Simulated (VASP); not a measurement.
# Lu3Al (Pm-3m) in VASP: a series of runs, part 2 of 2

VASP 6.6.1.

**4. Single point, r2SCAN**

This run uses another cell than the first one, of 23.52 Å³/atom.

File POSCAR:

```
Lu3Al
1.0
    4.5481187465      0.0000000000      0.0000000000
    0.0000000000      4.5481187465      0.0000000000
    0.0000000000      0.0000000000      4.5481187465
Lu Al
3 1
Direct
    0.0000000000      0.5000000000      0.5000000000
    0.5000000000      0.0000000000      0.5000000000
    0.5000000000      0.5000000000      0.0000000000
    0.0000000000      0.0000000000      0.0000000000
```

File INCAR.step1:

```
SYSTEM = Lu3Al
PREC     = Accurate       ! precision mode
ENCUT    = 520            ! plane-wave cutoff, eV
ISMEAR   = -1             ! smearing method
SIGMA    = 0.1            ! smearing width, eV
LREAL    = .FALSE.        ! projectors in reciprocal space
LASPH    = .TRUE.         ! aspherical terms in the spheres
NELM     = 100            ! most SCF steps
NBANDS   = 47             ! bands
GGA      = PE             ! functional
ALGO     = Normal         ! electronic algorithm
EDIFF    = 1E-4           ! SCF threshold, eV
LWAVE    = .TRUE.         ! write WAVECAR
LCHARG   = .FALSE.        ! write CHGCAR
```

File INCAR.step2:

```
SYSTEM = Lu3Al
PREC     = Accurate       ! precision mode
ENCUT    = 520            ! plane-wave cutoff, eV
EDIFF    = 1E-6           ! SCF threshold, eV
ISMEAR   = -1             ! smearing method
SIGMA    = 0.1            ! smearing width, eV
LREAL    = .FALSE.        ! projectors in reciprocal space
LASPH    = .TRUE.         ! aspherical terms in the spheres
NELM     = 100            ! most SCF steps
ALGO     = Normal         ! electronic algorithm
ISIF     = 2              ! what is computed and relaxed
LWAVE    = .FALSE.        ! write WAVECAR
LCHARG   = .FALSE.        ! write CHGCAR
METAGGA  = R2SCAN         ! meta-GGA
LMIXTAU  = .TRUE.       
NBANDS   = 47             ! bands
ISTART   = 1
```

File KPOINTS:

```
Automatic mesh
0
G
  5 5 5
  0 0 0
```

Potentials or basis: VASP PAW PBE potentials, release 64 (Lu, Al).

Launch:

```
> cat potpaw_PBE.64/Lu/POTCAR potpaw_PBE.64/Al/POTCAR > POTCAR
> cp INCAR.step1 INCAR
> mpirun -np 1 vasp_std > vasp.out
> cp INCAR.step2 INCAR
> mpirun -np 1 vasp_std > vasp.out
```

OUTCAR:

```text
SYSTEM = Lu3Al
   PREC = Accurate
   ENCUT = 520
   EDIFF = 1E-6
   ISMEAR = -1
   LREAL = .FALSE.
   LASPH = .TRUE.
   NELM = 100
   ISIF = 2
   METAGGA = R2SCAN
   ISTART = 1

 ion  position               nearest neighbor table
   1  0.000  0.500  0.500-   2 3.22   3 3.22   4 3.22   3 3.22   4 3.22   2 3.22   4 3.22   4 3.22
                             2 3.22   3 3.22   3 3.22   2 3.22
   2  0.500  0.000  0.500-   1 3.22   3 3.22   4 3.22   3 3.22   4 3.22   1 3.22   3 3.22   3 3.22
                             1 3.22   4 3.22   4 3.22   1 3.22
   3  0.500  0.500  0.000-   1 3.22   2 3.22   4 3.22   1 3.22   2 3.22   2 3.22   4 3.22   2 3.22
                             1 3.22   4 3.22   1 3.22   4 3.22
   4  0.000  0.000  0.000-   1 3.22   2 3.22   3 3.22   1 3.22   2 3.22   1 3.22   3 3.22   1 3.22
                             2 3.22   3 3.22   2 3.22   3 3.22

  LATTYP: Found a simple cubic cell.
 ALAT       =     4.5481187465

  Lattice vectors:

 A1 = (   4.5481187465,   0.0000000000,   0.0000000000)
 A2 = (   0.0000000000,   4.5481187465,   0.0000000000)
 A3 = (   0.0000000000,   0.0000000000,   4.5481187465)

Analysis of symmetry for initial positions (statically):
[... 162 lines left out ...]
 E-fermi :   3.5599     XC(G=0): -11.9952

 val. band max:        3.5033734914   @ k =   0.2000   0.2000   0.2000
 cond. band min:       3.5982497721   @ k =   0.4000   0.0000   0.0000
 fundamental gap:      0.0948762807
 Fermi energy:         3.5599081837

 k-point     1 :       0.0000    0.0000    0.0000
  band No.  band energies     occupation
      1     -54.2709      2.00000
      2     -54.1898      2.00000
      3     -54.1898      2.00000
      4     -24.6259      2.00000
      5     -24.6259      2.00000
      6     -24.6259      2.00000
[... 489 lines left out ...]
     46       7.1649      0.00000
     47       7.1649      0.00000

------------------------ aborting loop because EDIFF is reached ----------------------------------------

  FORCE on cell =-STRESS in cart. coord.  units (eV):
  Direction    XX          YY          ZZ          XY          YZ          ZX
  --------------------------------------------------------------------------------------
  -------------------------------------------------------------------------------------
  Total        1.8650663      1.8650663      1.8650663     -0.0000000      0.0000000     -0.0000000
  in kB       31.7621194     31.7621194     31.7621194     -0.0000000      0.0000000     -0.0000000
  external PRESSURE =      31.7621194 kB  Pullay stress =       0.0000000 kB

 VOLUME and BASIS-vectors are now :
 -----------------------------------------------------------------------------
  energy-cutoff  :      520.00
  volume of cell :       94.08
      direct lattice vectors                 reciprocal lattice vectors
     4.548118747  0.000000000  0.000000000     0.219871128  0.000000000  0.000000000
     0.000000000  4.548118747  0.000000000     0.000000000  0.219871128  0.000000000
     0.000000000  0.000000000  4.548118747     0.000000000  0.000000000  0.219871128

 POSITION                                       TOTAL-FORCE (eV/Angst)
 -----------------------------------------------------------------------------------
      0.00000      2.27406      2.27406         0.000000      0.000000      0.000000
      2.27406      0.00000      2.27406         0.000000      0.000000      0.000000
      2.27406      2.27406      0.00000         0.000000      0.000000      0.000000
      0.00000      0.00000      0.00000         0.000000      0.000000      0.000000
 -----------------------------------------------------------------------------------
    total drift:                                0.000000      0.000000      0.000000

  FREE ENERGIE OF THE ION-ELECTRON SYSTEM (eV)
  ---------------------------------------------------
  free  energy   TOTEN  =      -121.7249481109 eV

  energy  without entropy=     -121.5869153224  energy(sigma->0) =     -121.65593172
```

Run time: 2 min. Hardware: 1 thread of AMD EPYC 9R45 (Zen 5), shared host; peak memory 0.2 GiB.

Results:

* Free energy: -121.7249 eV
* Pressure: 3.2 GPa
* Band gap on the k mesh: zero (bands 39 and 40 overlap by 0.92 eV)

Levels at points of the mesh, in eV from the Fermi level:
| k point | band 35 | band 36 | band 37 | band 38 | band 39 | band 40 | band 41 | band 42 | band 43 | band 44 |
| --- | --- | --- | --- | --- | --- | --- | --- | --- | --- | --- |
| (0.00, 0.00, 0.00) | -3.55 | -1.47 | -1.47 | -0.55 | -0.55 | -0.55 | 0.69 | 0.69 | 0.69 | 3.91 |

Caveat: the cell stands under pressure; the PAW data sets were made with another functional, which shifts forces and pressure a little; spin-orbit coupling is left out, which moves the levels of the heavy elements.

**5. The runs side by side**

```tsv
cell	gap on the mesh (eV)	pressure (GPa)
a = 4.467 Å, 4 atoms	none	7.5
a = 4.508 Å, 4 atoms	none	5.2
a = 4.548 Å, 4 atoms	none	3.2
```

Alike in all rows: task single point; level r2SCAN; potentials or basis VASP PAW PBE potentials, release 64 (Lu, Al); no spin polarisation; k mesh 5 × 5 × 5; cutoff (eV) 520; smearing fermi-dirac 0.1 eV.

Caveats: the cell stands under pressure; the PAW data sets were made with another functional, which shifts forces and pressure a little; spin-orbit coupling is left out, which moves the levels of the heavy elements.

Absolute energies hang on the potentials; compare differences alone.

The gap in the log of VASP goes by the Fermi energy; the results here count the filled bands.